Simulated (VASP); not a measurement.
# GaFe3 in VASP: single point with PBEsol

Aim: the single point of GaFe3 with PBEsol.

Program: VASP 6.6.1. These are calculated values, not measurements. Logs are shortened: lines on timing, memory, paths and dates and some standing lists are left out, and cuts for length are marked.

### Step 1. The cell of the first run

The typed cell holds 16 atoms: a = 5.648 Å, b = 5.742 Å, c = 5.723 Å, α = 90.00°, β = 90.00°, γ = 90.00°.

### Step 2. Single point, PBEsol, collinear spin, ferromagnetic start

Contents of INCAR:

```
ALGO = Normal ; EDIFF = 1E-6
ENCUT = 520 ; GGA = PS
ISIF = 2 ; ISMEAR = 1
ISPIN = 2 ; KPAR = 4
LASPH = T ; LCHARG = F
LMAXMIX = 4 ; LORBIT = 11
LREAL = Auto ; LWAVE = F
MAGMOM = 2.5 2.5 2.5 2.5 2.5 2.5 2.5 2.5 2.5 2.5 2.5 2.5 0 0 0 0 ; NBANDS = 92
NELM = 150 ; PREC = Accurate
SIGMA = 0.15
```

Contents of KPOINTS:

```
Automatic mesh
0
Gamma
  4 4 4
  0.5 0.5 0.5
```

Contents of POSCAR:

```
GaFe3
1.0
    5.6482610000      0.0000280000     -0.0001130000
    0.0000280000      5.7422410000      0.0000900000
   -0.0001130000      0.0000900000      5.7233820000
Fe Ga
12 4
Direct
    0.2544400000      0.2489600000      0.2583900000
    1.0000500000     -0.0010500000      0.5054600000
    0.2530400000      0.2489500000      0.7458500000
    0.0000400000      0.4989500000      0.5054700000
    0.2603300000      0.7489700000      0.7433600000
    0.5000500000     -0.0010600000     -0.0070600000
    0.5000500000      0.9989700000      0.5118500000
    0.7397700000      0.2489500000      0.7433700000
    0.5000400000      0.4989500000     -0.0070600000
    0.7456700000      0.7489500000      0.2583900000
    0.5000400000      0.4989700000      0.5118600000
    0.7470600000      0.7489500000      0.7458600000
    1.0000600000     -0.0010400000     -0.0153800000
    1.0000500000      0.4989700000     -0.0154200000
    0.2647800000      0.7489300000      0.2643900000
    0.7353300000      0.2489600000      0.2643800000
```

Potentials or basis: VASP PAW PBE potentials, release 64 (Fe, Ga_d).

The run is started by

```bash
> cat potpaw_PBE.64/Fe/POTCAR potpaw_PBE.64/Ga_d/POTCAR > POTCAR
> mpirun -np 4 vasp_std > vasp.out
```

OUTCAR:

```text
EDIFF = 1E-6
   ENCUT = 520
   GGA = PS
   ISIF = 2
   ISMEAR = 1
   ISPIN = 2
   LASPH = T
   LORBIT = 11
   LREAL = Auto
   NELM = 150
   PREC = Accurate

 ion  position               nearest neighbor table
   1  0.254  0.249  0.258-   7 2.47  11 2.47   2 2.47   4 2.47   9 2.51   6 2.51  13 2.57  14 2.57
                            16 2.72   3 2.79  15 2.87  15 2.87  16 2.93   3 2.93
   2  0.000  0.999  0.505-   3 2.45  12 2.45   5 2.46   8 2.47  10 2.47   1 2.47  16 2.49  15 2.49
                            13 2.74   7 2.82   7 2.82   4 2.87   4 2.87  13 2.98
   3  0.253  0.249  0.746-   7 2.41  11 2.41  13 2.44  14 2.44   4 2.45   2 2.45   6 2.45   9 2.45
                             8 2.75   1 2.79   5 2.87   5 2.87   8 2.90   1 2.93
   4  0.000  0.499  0.505-   3 2.45  12 2.45   8 2.46   5 2.47  10 2.47   1 2.47  16 2.49  15 2.49
                            14 2.74  11 2.82  11 2.82   2 2.87   2 2.87  14 2.98
   5  0.260  0.749  0.743-  11 2.38   7 2.38   6 2.44   9 2.44   2 2.46   4 2.47  14 2.48  13 2.48
                            15 2.74  12 2.75   3 2.87   3 2.87  12 2.90  15 2.98
   6  0.500  0.999  0.993-   5 2.44   8 2.44   3 2.45  12 2.45  15 2.50  16 2.50  10 2.51   1 2.51
                             7 2.75  13 2.82  13 2.82   9 2.87   9 2.87   7 2.97
   7  0.500  0.999  0.512-   8 2.38   5 2.38   3 2.41  12 2.41  16 2.42  15 2.42   1 2.47  10 2.47
                             6 2.75   2 2.82   2 2.82  11 2.87  11 2.87   6 2.97
   8  0.740  0.249  0.743-   7 2.38  11 2.38   6 2.44   9 2.44   4 2.46   2 2.47  13 2.48  14 2.48
                            16 2.74   3 2.75  12 2.87  12 2.87   3 2.90  16 2.98
   9  0.500  0.499  0.993-   5 2.44   8 2.44   3 2.45  12 2.45  16 2.50  15 2.50   1 2.51  10 2.51
                            11 2.75  14 2.82  14 2.82   6 2.87   6 2.87  11 2.97
  10  0.746  0.749  0.258-  11 2.47   7 2.47   4 2.47   2 2.47   6 2.51   9 2.51  13 2.57  14 2.57
                            15 2.72  12 2.79  16 2.87  16 2.87  15 2.93  12 2.93
  11  0.500  0.499  0.512-   5 2.38   8 2.38  12 2.41   3 2.41  15 2.41  16 2.42   1 2.47  10 2.47
                             9 2.75   4 2.82   4 2.82   7 2.87   7 2.87   9 2.97
  12  0.747  0.749  0.746-  11 2.41   7 2.41  14 2.44  13 2.44   4 2.45   2 2.45   6 2.45   9 2.45
                             5 2.75  10 2.79   8 2.87   8 2.87   5 2.90  10 2.93
  13  0.000  0.999  0.985-   3 2.44  12 2.44   8 2.48   5 2.48   1 2.57  10 2.57  15 2.62  16 2.62
                             2 2.74   6 2.82   6 2.82  14 2.87  14 2.87   2 2.98
  14  0.000  0.499  0.985-  12 2.44   3 2.44   5 2.48   8 2.48  10 2.57   1 2.57  15 2.62  16 2.62
                             4 2.74   9 2.82   9 2.82  13 2.87  13 2.87   4 2.98
  15  0.265  0.749  0.264-  11 2.41   7 2.42   4 2.49   2 2.49   9 2.50   6 2.50  13 2.62  14 2.62
                            10 2.72   5 2.74   1 2.87   1 2.87  10 2.93   5 2.98
  16  0.735  0.249  0.264-   7 2.42  11 2.42   4 2.49   2 2.49   9 2.50   6 2.50  13 2.62  14 2.62
                             1 2.72   8 2.74  10 2.87  10 2.87   1 2.93   8 2.98

  LATTYP: Found a simple monoclinic cell.
 ALAT       =     5.6482610012
 B/A-ratio  =     1.0166387494
 C/A-ratio  =     2.2420833372
 COS(beta)  =    -0.8920454673

  Lattice vectors:

 A1 = (   5.6482610000,   0.0000280000,  -0.0001130000)
 A2 = (   0.0000280000,   5.7422410000,   0.0000900000)
 A3 = ( -11.2966350000,   0.0000340000,   5.7236080000)

Analysis of symmetry for initial positions (statically):
=====================================================================
 Subroutine PRICEL returns:
 Original cell was already a primitive cell.

 Routine SETGRP: Setting up the symmetry group for a
 simple monoclinic supercell.

 Subroutine GETGRP returns: Found  1 space group operations
 (whereof  1 operations were pure point group operations)
 out of a pool of  4 trial point group operations.

The static configuration has the point symmetry C_1 .

Analysis of symmetry for dynamics (positions and initial velocities):
=====================================================================
 Subroutine PRICEL returns:
 Original cell was already a primitive cell.

 Routine SETGRP: Setting up the symmetry group for a
 simple monoclinic supercell.

 Subroutine GETGRP returns: Found  1 space group operations
 (whereof  1 operations were pure point group operations)
 out of a pool of  4 trial point group operations.

The dynamic configuration has the point symmetry C_1 .

Analysis of structural, dynamic, and magnetic symmetry:
=====================================================================
 Subroutine PRICEL returns:
 Original cell was already a primitive cell.

 Routine SETGRP: Setting up the symmetry group for a
 simple monoclinic supercell.

 Subroutine GETGRP returns: Found  1 space group operations
 (whereof  1 operations were pure point group operations)
 out of a pool of  4 trial point group operations.

The overall configuration has the point symmetry C_1 .

 Subroutine INISYM returns: Found  1 space group operations
 (whereof  1 operations are pure point group operations),
 and found     1 'primitive' translations

----------------------------------------------------------------------------------------

                                     Primitive cell

  volume of cell :     185.6303

  direct lattice vectors                    reciprocal lattice vectors
     5.648261000  0.000028000 -0.000113000     0.177045643 -0.000000863  0.000003496
     0.000028000  5.742241000  0.000090000    -0.000000863  0.174148037 -0.000002738
    -0.000113000  0.000090000  5.723382000     0.000003496 -0.000002738  0.174721869

  length of vectors
     5.648261001  5.742241001  5.723382002     0.177045643  0.174148037  0.174721869

  position of ions in fractional coordinates (direct lattice)
[... 92 lines left out ...]
   dimension x,y,z NGX =    42 NGY =   48 NGZ =   48
   dimension x,y,z NGXF=    84 NGYF=   96 NGZF=   96
   ions per type =              12   4
   NGX,Y,Z   is equivalent  to a cutoff of  12.36, 13.90, 13.94 a.u.
   NGXF,Y,Z  is equivalent  to a cutoff of  24.72, 27.79, 27.88 a.u.
 SYSTEM =  unknown system
   PREC   = accura    normal or accurate (medium, high low for compatibility)
   ISTART =      0    job   : 0-new  1-cont  2-samecut
   ICHARG =      2    charge: 1-file 2-atom 10-const
   ISPIN  =      2    spin polarized calculation?
   LNONCOLLINEAR =      F non collinear calculations
   LSORBIT =      F    spin-orbit coupling
   LASPH  =      T    aspherical Exc in radial PAW
   ENCUT  =  520.0 eV  38.22 Ry    6.18 a.u.  10.50 10.68 10.64*2*pi/ulx,y,z
   NELM   =    150;   NELMIN=  2; NELMDL= -5     # of ELM steps
   EDIFF  = 0.1E-05   stopping-criterion for ELM
   LREAL  =      T    real-space projection
   EDIFFG = 0.1E-04   stopping-criterion for IOM
   NSW    =      0    number of steps for IOM
   IBRION =     -1    ionic relax: 0-MD 1-quasi-New 2-CG
   NFREE  =      0    steps in history (QN), initial steepest desc. (CG)
   ISIF   =      2    stress and relaxation
   ISYM   =      2    0-nonsym 1-usesym 2-fastsym
   POTIM  = 0.5000    time-step for ionic-motion
   TEBEG  =    0.0;   TEEND  =   0.0 temperature during run
   PSTRESS=    0.0 pullay stress
   NELECT =     148.0000    total number of electrons
   NUPDOWN=      -1.0000    fix difference up-down
   EMIN   =  10.00;   EMAX   =-10.00  energy-range for DOS
   EFERMI =   0.00;   METHOD = LEGACY
   ISMEAR =     1;   SIGMA  =   0.15  broadening in eV -4-tet -1-fermi 0-gaus
   EFERMI_NEDOS =   21; number of points for ismear=-14 and -15
   IALGO  =     38    algorithm
   IMIX   =      4    mixing-type and parameters
     AMIX     =   0.40;   BMIX     =  1.00
     AMIX_MAG =   1.60;   BMIX_MAG =  1.00
  volume/ion in A,a.u.               =      11.60        78.29
  Fermi-wavevector in a.u.,A,eV,Ry     =   1.518026  2.868652 31.353290  2.304402
  Thomas-Fermi vector in A             =   2.627202
   LORBIT       =     11    0 simple, 1 ext, 2 COOP (PROOUT), +10 PAW based schemes
   GGA     = PS    functional components
   LHFCALC =     F    Hartree Fock is set to
   AEXX    =    0.0000 exact exchange contribution
   IVDW    =     0    specifies the selected vdW correction
   LEPSILON=     F    determine dielectric tensor
   LRPA    =     F    only Hartree local field effects (RPA)
 spin polarized calculation
 Methfessel and Paxton  Order N= 1 SIGMA  =   0.15
  energy-cutoff  :      520.00
  volume of cell :      185.63
 maximum number of plane-waves:      5010
 NGX is ok and might be reduce to    42
   NGX = 21   NGY = 21   NGZ = 21

 number of electron     148.0000009 magnetization      25.2981785

 Free energy of the ion-electron system (eV)
  ---------------------------------------------------
  ext. energy  EPLUGINS =         0.00000000
  ---------------------------------------------------
  free energy    TOTEN  =      -121.67859118 eV

  energy without entropy =     -121.68394623  energy(sigma->0) =     -121.68037620

 E-fermi :   6.8613     XC(G=0): -13.3195

 val. band max:        6.8526598338   @ k =   0.3750  -0.1250   0.1250
 cond. band min:       6.8761803691   @ k =   0.1250   0.1250  -0.1250
 fundamental gap:      0.0235205353
 Fermi energy:         6.8612583246

 spin component 1

 k-point     1 :       0.1250    0.1250    0.1250
  band No.  band energies     occupation
      1      -8.1273      1.00000
      2      -8.0922      1.00000
      3      -8.0613      1.00000
      4      -8.0238      1.00000
      5      -7.9921      1.00000
      6      -7.9425      1.00000
[... 2125 lines left out ...]
     85       6.5812      1.01199
     86       6.5939      1.01513

 [... further k-points ...]

 spin component 2

 k-point     1 :       0.1250    0.1250    0.1250
  band No.  band energies     occupation
      1      -8.1426      1.00000
      2      -8.1052      1.00000
      3      -8.0762      1.00000
      4      -8.0420      1.00000
      5      -8.0043      1.00000
      6      -7.9569      1.00000
[... 2125 lines left out ...]
     85       8.6032     -0.00000
     86       8.6315     -0.00000

 [... further k-points ...]

 [bands above 86 left out]

------------------------ aborting loop because EDIFF is reached ----------------------------------------

  FORCE on cell =-STRESS in cart. coord.  units (eV):
  Direction    XX          YY          ZZ          XY          YZ          ZX
  --------------------------------------------------------------------------------------
  -------------------------------------------------------------------------------------
  Total        0.1053999      0.1888786      0.1171632     -0.0013021     -0.0061167      0.0056309
  in kB        0.9097078      1.6302134      1.0112368     -0.0112382     -0.0527937      0.0486006
  external PRESSURE =       1.1837193 kB  Pullay stress =       0.0000000 kB

 VOLUME and BASIS-vectors are now :
 -----------------------------------------------------------------------------
  energy-cutoff  :      520.00
  volume of cell :      185.63
      direct lattice vectors                 reciprocal lattice vectors
     5.648261000  0.000028000 -0.000113000     0.177045643 -0.000000863  0.000003496
     0.000028000  5.742241000  0.000090000    -0.000000863  0.174148037 -0.000002738
    -0.000113000  0.000090000  5.723382000     0.000003496 -0.000002738  0.174721869

 POSITION                                       TOTAL-FORCE (eV/Angst)
 -----------------------------------------------------------------------------------
      1.43712      1.42962      1.47886        -0.007427      0.000146      0.004598
      0.00025      5.73626      2.89303        -0.000178      0.000535      0.010452
      1.42916      1.42961      4.26878         0.022403     -0.000236     -0.020614
      0.00018      2.86514      2.89304         0.000298      0.000554      0.010638
      1.47035      4.30084      4.25457         0.023057     -0.000577     -0.008984
      2.82433      5.73626      5.68301         0.000214      0.000994     -0.022983
[... 8 lines left out ...]
      1.49554      4.30057      1.51324        -0.003346      0.001086      0.002157
      4.15331      1.42963      1.51309         0.002543      0.000385      0.002860
 -----------------------------------------------------------------------------------
    total drift:                                0.000033      0.000986     -0.000244

  FREE ENERGIE OF THE ION-ELECTRON SYSTEM (eV)
  ---------------------------------------------------
  free  energy   TOTEN  =      -121.6785911785 eV

  energy  without entropy=     -121.6839462350  energy(sigma->0) =     -121.68037620

 total charge

# of ion       s       p       d       tot
------------------------------------------
    1        0.456   0.507   6.280   7.243
    2        0.460   0.532   6.302   7.294
    3        0.475   0.556   6.310   7.341
    4        0.460   0.532   6.302   7.294
    5        0.481   0.553   6.332   7.365
    6        0.460   0.532   6.294   7.285
[... 8 lines left out ...]
   15        0.884   0.941  10.046  11.871
   16        0.884   0.941  10.046  11.871
--------------------------------------------------
tot          9.170  10.245 115.877 135.292

 magnetization (x)

# of ion       s       p       d       tot
------------------------------------------
    1       -0.007  -0.023   2.256   2.226
    2       -0.007  -0.032   2.157   2.119
    3       -0.004  -0.036   2.146   2.105
    4       -0.007  -0.032   2.157   2.119
    5       -0.010  -0.041   2.117   2.066
    6       -0.006  -0.028   2.202   2.167
[... 8 lines left out ...]
   15       -0.009  -0.075  -0.002  -0.086
   16       -0.009  -0.075  -0.002  -0.086
--------------------------------------------------
tot         -0.129  -0.707  26.023  25.187
```

Wall time 23 min (4 MPI ranks of Intel Xeon Platinum 8259CL at 2.50GHz (Skylake/Cascade Lake), shared host); peak memory 0.82 GiB.

Results:

* Free energy: -121.6786 eV
* Pressure: 0.1 GPa
* Largest force: 0.031 eV/Å
* Net moment: 25.30 μB per cell
* Site moments: Fe +2.23, +2.12, +2.10, +2.07, +2.17, +2.09 (each value once); Ga -0.09 μB
* Valence electrons inside the program's atomic spheres: Fe 7.24, 7.29, 7.34, 7.37, 7.39 (each value once); Ga 11.86, 11.87 (each value once)

Forces on the atoms (eV/Å):
```
Fe  -0.007  0.000  0.005
Fe   0.000  0.001  0.010
Fe   0.022  0.000 -0.021
Fe   0.000  0.001  0.011
Fe   0.023 -0.001 -0.009
Fe   0.000  0.001 -0.023
Fe   0.000 -0.001  0.030
Fe  -0.023  0.000 -0.009
Fe   0.001  0.000 -0.024
Fe   0.007  0.000  0.005
Fe   0.001 -0.001  0.030
Fe  -0.023  0.001 -0.021
Ga  -0.001  0.000  0.005
Ga   0.000 -0.001  0.006
Ga  -0.003  0.001  0.002
Ga   0.003  0.000  0.003
```

Levels at points of the mesh, in eV from the Fermi level:
Spin up:
```tsv
k point	band 83	band 84	band 85	band 86	band 87	band 88	band 89	band 90
(0.12, 0.12, 0.12)	-0.55	-0.50	-0.41	-0.33	-0.22	-0.07	-0.01	0.06
```
Spin down:
```
           k point  band 58  band 59  band 60  band 61  band 62  band 63  band 64  band 65
(0.12, 0.12, 0.12)    -0.39    -0.33    -0.25    -0.18     0.01     0.05     0.20     0.31
```

Caveat: the PAW data sets were made with another functional, which shifts forces and pressure a little.
